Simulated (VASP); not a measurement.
# TaO3 (Pm-3m) in VASP: single point with r2SCAN

Aim: the single point of TaO3 with r2SCAN.

Program: VASP 6.6.1. These are calculated values, not measurements. Logs are shortened: lines on timing, memory, paths and dates and some standing lists are left out, and cuts for length are marked.

## 1. The cell of the first run

Symmetry: Pm-3m, No. 221, cubic system. The conventional cell has a = 3.960 Å, b = 3.960 Å, c = 3.960 Å, α = 90.00°, β = 90.00°, γ = 90.00°. Ta (site symmetry m-3m) has 6 O at 1.98 Å within 2.6 Å. O (site symmetry 4/mmm) has 2 Ta at 1.98 Å within 2.6 Å.

## 2. Single point, r2SCAN, collinear spin, ferromagnetic start

File POSCAR:

```
TaO3
1.0
    3.9603443700      0.0000000000      0.0000000000
    0.0000000000      3.9603443700      0.0000000000
    0.0000000000      0.0000000000      3.9603443700
Ta O
1 3
Direct
    0.5000000000      0.5000000000      0.5000000000
    0.0000000000      0.5000000000      0.5000000000
    0.5000000000      0.5000000000      0.0000000000
    0.5000000000      0.0000000000      0.5000000000
```

File INCAR.step1:

```
SYSTEM = TaO3
ALGO = Normal ; EDIFF = 1E-5
ENCUT = 660 ; GGA = PE
GGA_COMPAT = .False. ; ISMEAR = 0
ISPIN = 2 ; LASPH = .True.
LCHARG = .False. ; LMAXMIX = 4
LREAL = .False. ; LWAVE = .True.
MAGMOM = 0 1 1 1 ; NBANDS = 26
NELM = 200 ; PREC = Accurate
SIGMA = 0.1
```

File INCAR.step2:

```
SYSTEM = TaO3
ALGO = Normal ; EDIFF = 1E-6
ENCUT = 660 ; GGA_COMPAT = .False.
ISIF = 2 ; ISMEAR = 0
ISPIN = 2 ; ISTART = 1
LASPH = .True. ; LCHARG = .False.
LMAXMIX = 4 ; LMIXTAU = .True.
LORBIT = 11 ; LREAL = .False.
LWAVE = .False. ; MAGMOM = 0 1 1 1
METAGGA = R2SCAN ; NBANDS = 26
NELM = 200 ; PREC = Accurate
SIGMA = 0.1
```

File KPOINTS:

```
k-points
0
Gamma
  4 4 4
  0 0 0
```

Potentials or basis: VASP PAW PBE potentials, release 64 (Ta_pv, O).

The run is started by

```console
> cat potpaw_PBE.64/Ta_pv/POTCAR potpaw_PBE.64/O/POTCAR > POTCAR
> cp INCAR.step1 INCAR
> mpirun -np 1 vasp_std > vasp.out
> cp INCAR.step2 INCAR
> mpirun -np 1 vasp_std > vasp.out
```

OUTCAR:

```text
SYSTEM = TaO3
   EDIFF = 1E-6
   ENCUT = 660
   ISIF = 2
   ISMEAR = 0
   ISPIN = 2
   ISTART = 1
   LASPH = .True.
   LORBIT = 11
   LREAL = .False.
   METAGGA = R2SCAN
   NELM = 200
   PREC = Accurate

 ion  position               nearest neighbor table
   1  0.500  0.500  0.500-   2 1.98   3 1.98   4 1.98   3 1.98   4 1.98   2 1.98
   2  0.000  0.500  0.500-   1 1.98   1 1.98
   3  0.500  0.500  0.000-   1 1.98   1 1.98
   4  0.500  0.000  0.500-   1 1.98   1 1.98

  LATTYP: Found a simple cubic cell.
 ALAT       =     3.9603443700

  Lattice vectors:

 A1 = (   3.9603443700,   0.0000000000,   0.0000000000)
 A2 = (   0.0000000000,   3.9603443700,   0.0000000000)
 A3 = (   0.0000000000,   0.0000000000,   3.9603443700)

Analysis of symmetry for initial positions (statically):
=====================================================================
 Subroutine PRICEL returns:
 Original cell was already a primitive cell.

 Routine SETGRP: Setting up the symmetry group for a
 simple cubic supercell.

 Subroutine GETGRP returns: Found 48 space group operations
 (whereof 48 operations were pure point group operations)
 out of a pool of 48 trial point group operations.

The static configuration has the point symmetry O_h .

Analysis of symmetry for dynamics (positions and initial velocities):
=====================================================================
 Subroutine PRICEL returns:
 Original cell was already a primitive cell.

 Routine SETGRP: Setting up the symmetry group for a
 simple cubic supercell.

 Subroutine GETGRP returns: Found 48 space group operations
 (whereof 48 operations were pure point group operations)
 out of a pool of 48 trial point group operations.

The dynamic configuration has the point symmetry O_h .

Analysis of structural, dynamic, and magnetic symmetry:
=====================================================================
 Subroutine PRICEL returns:
 Original cell was already a primitive cell.

 Routine SETGRP: Setting up the symmetry group for a
 simple cubic supercell.

 Subroutine GETGRP returns: Found 48 space group operations
 (whereof 48 operations were pure point group operations)
 out of a pool of 48 trial point group operations.

The overall configuration has the point symmetry O_h .

 Subroutine INISYM returns: Found 48 space group operations
 (whereof 48 operations are pure point group operations),
 and found     1 'primitive' translations

----------------------------------------------------------------------------------------

                                     Primitive cell

  volume of cell :      62.1153

  direct lattice vectors                    reciprocal lattice vectors
     3.960344370  0.000000000  0.000000000     0.252503294  0.000000000  0.000000000
     0.000000000  3.960344370  0.000000000     0.000000000  0.252503294  0.000000000
     0.000000000  0.000000000  3.960344370     0.000000000  0.000000000  0.252503294

  length of vectors
     3.960344370  3.960344370  3.960344370     0.252503294  0.252503294  0.252503294

  position of ions in fractional coordinates (direct lattice)
     0.500000000  0.500000000  0.500000000
     0.000000000  0.500000000  0.500000000
     0.500000000  0.500000000  0.000000000
     0.500000000  0.000000000  0.500000000

  ion indices of the primitive-cell ions
   primitive index   ion index
                 1           1
                 2           2
                 3           3
                 4           4

----------------------------------------------------------------------------------------

 KPOINTS: k-points

Automatic generation of k-mesh.
 Grid dimensions read from file:
 generate k-points for:    4    4    4

 Generating k-lattice:

  Cartesian coordinates                     Fractional coordinates (reciprocal lattice)
     0.063125824  0.000000000  0.000000000     0.250000000  0.000000000  0.000000000
     0.000000000  0.063125824  0.000000000     0.000000000  0.250000000  0.000000000
     0.000000000  0.000000000  0.063125824     0.000000000  0.000000000  0.250000000

  Length of vectors
     0.063125824  0.063125824  0.063125824

  Shift w.r.t. Gamma in fractional coordinates (k-lattice)
     0.000000000  0.000000000  0.000000000

 Subroutine IBZKPT returns following result:
 ===========================================

 Found     10 irreducible k-points:

 Following reciprocal coordinates:
            Coordinates               Weight
  0.000000  0.000000  0.000000      1.000000
  0.250000  0.000000  0.000000      6.000000
  0.500000  0.000000  0.000000      3.000000
  0.250000  0.250000  0.000000     12.000000
  0.500000  0.250000  0.000000     12.000000
  0.500000  0.500000  0.000000      3.000000
  0.250000  0.250000  0.250000      8.000000
  0.500000  0.250000  0.250000     12.000000
  0.500000  0.500000  0.250000      6.000000
  0.500000  0.500000  0.500000      1.000000
   k-points           NKPTS =     10   k-points in BZ     NKDIM =     10   number of bands    NBANDS=     26
   number of dos      NEDOS =    301   number of ions     NIONS =      4
   total plane-waves  NPLWV =  46656
   dimension x,y,z NGX =    36 NGY =   36 NGZ =   36
   dimension x,y,z NGXF=    72 NGYF=   72 NGZF=   72
   ions per type =               1   3
   NGX,Y,Z   is equivalent  to a cutoff of  15.11, 15.11, 15.11 a.u.
   NGXF,Y,Z  is equivalent  to a cutoff of  30.22, 30.22, 30.22 a.u.
 SYSTEM =  TaO3
   PREC   = accura    normal or accurate (medium, high low for compatibility)
   ISTART =      1    job   : 0-new  1-cont  2-samecut
   ICHARG =      0    charge: 1-file 2-atom 10-const
   ISPIN  =      2    spin polarized calculation?
   LNONCOLLINEAR =      F non collinear calculations
   LSORBIT =      F    spin-orbit coupling
   LASPH  =      T    aspherical Exc in radial PAW
   ENCUT  =  660.0 eV  48.51 Ry    6.96 a.u.   8.30  8.30  8.30*2*pi/ulx,y,z
   NELM   =    200;   NELMIN=  2; NELMDL=  0     # of ELM steps
   EDIFF  = 0.1E-05   stopping-criterion for ELM
   LREAL  =      F    real-space projection
   EDIFFG = 0.1E-04   stopping-criterion for IOM
   NSW    =      0    number of steps for IOM
   IBRION =     -1    ionic relax: 0-MD 1-quasi-New 2-CG
   NFREE  =      0    steps in history (QN), initial steepest desc. (CG)
   ISIF   =      2    stress and relaxation
   ISYM   =      2    0-nonsym 1-usesym 2-fastsym
   POTIM  = 0.5000    time-step for ionic-motion
   TEBEG  =    0.0;   TEEND  =   0.0 temperature during run
   PSTRESS=    0.0 pullay stress
   NELECT =      29.0000    total number of electrons
   NUPDOWN=      -1.0000    fix difference up-down
   EMIN   =  10.00;   EMAX   =-10.00  energy-range for DOS
   EFERMI =   0.00;   METHOD = LEGACY
   ISMEAR =     0;   SIGMA  =   0.10  broadening in eV -4-tet -1-fermi 0-gaus
   EFERMI_NEDOS =   21; number of points for ismear=-14 and -15
   IALGO  =     38    algorithm
   IMIX   =      4    mixing-type and parameters
     AMIX     =   0.40;   BMIX     =  1.00
     AMIX_MAG =   1.60;   BMIX_MAG =  1.00
  volume/ion in A,a.u.               =      15.53       104.79
  Fermi-wavevector in a.u.,A,eV,Ry     =   1.270012  2.399975 21.945257  1.612931
  Thomas-Fermi vector in A             =   2.403022
   LORBIT       =     11    0 simple, 1 ext, 2 COOP (PROOUT), +10 PAW based schemes
   METAGGA = R2SCAN    functional components
   LHFCALC =     F    Hartree Fock is set to
   AEXX    =    0.0000 exact exchange contribution
   IVDW    =     0    specifies the selected vdW correction
   LEPSILON=     F    determine dielectric tensor
   LRPA    =     F    only Hartree local field effects (RPA)
 spin polarized calculation
 Gauss-broadening in eV      SIGMA  =   0.10
  energy-cutoff  :      660.00
  volume of cell :       62.12
 maximum number of plane-waves:      2440
 NGX is ok and might be reduce to    36
   NGX = 17   NGY = 17   NGZ = 17

 number of electron      29.0000009 magnetization       0.9999994

 Free energy of the ion-electron system (eV)
  ---------------------------------------------------
  ext. energy  EPLUGINS =         0.00000000
  ---------------------------------------------------
  free energy    TOTEN  =       -76.07430263 eV

  energy without entropy =      -76.05737137  energy(sigma->0) =      -76.06583700

 E-fermi :  -1.0427     XC(G=0):  -9.7151

 val. band max:       -1.0648322342   @ k =   0.2500   0.2500   0.0000
 cond. band min:      -0.9528130204   @ k =   0.2500   0.2500   0.2500
 fundamental gap:      0.1120192139
 Fermi energy:        -1.0426906955

 spin component 1

 k-point     1 :       0.0000    0.0000    0.0000
  band No.  band energies     occupation
      1     -36.1391      1.00000
      2     -36.1390      1.00000
      3     -36.1390      1.00000
      4     -20.0302      1.00000
      5     -19.4012      1.00000
      6     -19.4012      1.00000
[... 18 lines left out ...]
     25      15.7805      0.00000
     26      15.7805      0.00000
[... 237 lines left out ...]
      3     -36.2449      1.00000
      4     -18.3799      1.00000
      5     -18.3799      1.00000
      6     -18.3799      1.00000
[... 18 lines left out ...]
     25      13.4437      0.00000
     26      13.9753      0.00000
 Fermi energy:        -1.0426906955

 spin component 2

 k-point     1 :       0.0000    0.0000    0.0000
  band No.  band energies     occupation
      1     -36.2425      1.00000
      2     -36.2425      1.00000
      3     -36.2424      1.00000
      4     -19.3360      1.00000
      5     -18.6627      1.00000
      6     -18.6627      1.00000
[... 18 lines left out ...]
     25      16.0305      0.00000
     26      16.0305      0.00000
[... 238 lines left out ...]
      4     -17.5953      1.00000
      5     -17.5952      1.00000
      6     -17.5952      1.00000
[... 18 lines left out ...]
     25      13.4613      0.00000
     26      14.2317      0.00000

------------------------ aborting loop because EDIFF is reached ----------------------------------------

  FORCE on cell =-STRESS in cart. coord.  units (eV):
  Direction    XX          YY          ZZ          XY          YZ          ZX
  --------------------------------------------------------------------------------------
  -------------------------------------------------------------------------------------
  Total       -1.6087896     -1.6087896     -1.6087896      0.0000000      0.0000000     -0.0000000
  in kB      -41.4964525    -41.4964525    -41.4964525      0.0000000      0.0000000     -0.0000000
  external PRESSURE =     -41.4964525 kB  Pullay stress =       0.0000000 kB

 VOLUME and BASIS-vectors are now :
 -----------------------------------------------------------------------------
  energy-cutoff  :      660.00
  volume of cell :       62.12
      direct lattice vectors                 reciprocal lattice vectors
     3.960344370  0.000000000  0.000000000     0.252503294  0.000000000  0.000000000
     0.000000000  3.960344370  0.000000000     0.000000000  0.252503294  0.000000000
     0.000000000  0.000000000  3.960344370     0.000000000  0.000000000  0.252503294

 POSITION                                       TOTAL-FORCE (eV/Angst)
 -----------------------------------------------------------------------------------
      1.98017      1.98017      1.98017         0.000000      0.000000      0.000000
      0.00000      1.98017      1.98017         0.000000      0.000000      0.000000
      1.98017      1.98017      0.00000         0.000000      0.000000      0.000000
      1.98017      0.00000      1.98017         0.000000      0.000000      0.000000
 -----------------------------------------------------------------------------------
    total drift:                                0.000000      0.000000      0.000000

  FREE ENERGIE OF THE ION-ELECTRON SYSTEM (eV)
  ---------------------------------------------------
  free  energy   TOTEN  =       -76.0743026319 eV

  energy  without entropy=      -76.0573713734  energy(sigma->0) =      -76.06583700

 total charge

# of ion       s       p       d       tot
------------------------------------------
    1        0.359   6.363   1.994   8.716
    2        1.577   3.454   0.000   5.032
    3        1.577   3.454   0.000   5.032
    4        1.577   3.454   0.000   5.032
--------------------------------------------------
tot          5.091  16.726   1.994  23.811

 magnetization (x)

# of ion       s       p       d       tot
------------------------------------------
    1       -0.006  -0.009  -0.124  -0.139
    2        0.006   0.326   0.000   0.332
    3        0.006   0.326   0.000   0.332
    4        0.006   0.326   0.000   0.332
--------------------------------------------------
tot          0.012   0.968  -0.124   0.857
```

It took 3.4 min on 1 thread of Intel Xeon (Emerald Rapids), shared host; peak memory 0.27 GiB.

Results:

- Free energy: -76.0743 eV
- Pressure: -4.1 GPa
- Band gap on the k mesh: zero (filled and empty bands overlap)
- Net moment: 1.00 μB per cell
- Site moments: Ta -0.14; O +0.33 μB
- Valence electrons inside the program's atomic spheres: Ta 8.72; O 5.03

Levels at points of the mesh, in eV from the Fermi level:
Spin up:
```csv
k point,band 13,band 14,band 15,band 16,band 17,band 18
"(0.00, 0.00, 0.00)",-1.11,-1.11,-1.11,3.21,3.21,3.21
"(0.50, 0.00, 0.00)",-1.64,-1.19,-1.19,3.27,5.63,5.63
"(0.50, 0.50, 0.00)",-2.00,-1.92,-0.49,5.67,5.67,7.10
"(0.50, 0.50, 0.50)",-0.48,-0.48,-0.48,7.14,7.14,7.14
```
Spin down:
| k point | band 10 | band 11 | band 12 | band 13 | band 14 | band 15 | band 16 | band 17 | band 18 | band 19 |
| --- | --- | --- | --- | --- | --- | --- | --- | --- | --- | --- |
| (0.00, 0.00, 0.00) | -0.41 | -0.41 | -0.41 | -0.40 | -0.40 | -0.40 | 3.03 | 3.03 | 3.03 | 7.08 |
| (0.50, 0.00, 0.00) | -1.96 | -1.96 | -1.58 | -0.66 | -0.38 | -0.38 | 3.09 | 5.85 | 5.85 | 7.44 |
| (0.50, 0.50, 0.00) | -2.11 | -2.11 | -1.63 | -1.07 | -1.07 | 0.63 | 5.88 | 5.88 | 7.30 | 8.62 |
| (0.50, 0.50, 0.50) | -3.92 | -3.92 | -3.92 | 0.64 | 0.64 | 0.64 | 7.33 | 7.33 | 7.33 | 9.59 |

Caveat: the k points lie up to 0.40 Å⁻¹ apart, too coarse for converged energies and pressures of a metal; the PAW data sets were made with another functional, which shifts forces and pressure a little; spin-orbit coupling is left out, which moves the levels of the heavy elements.

The gap in the log of VASP goes by the Fermi energy; the results here count the filled bands.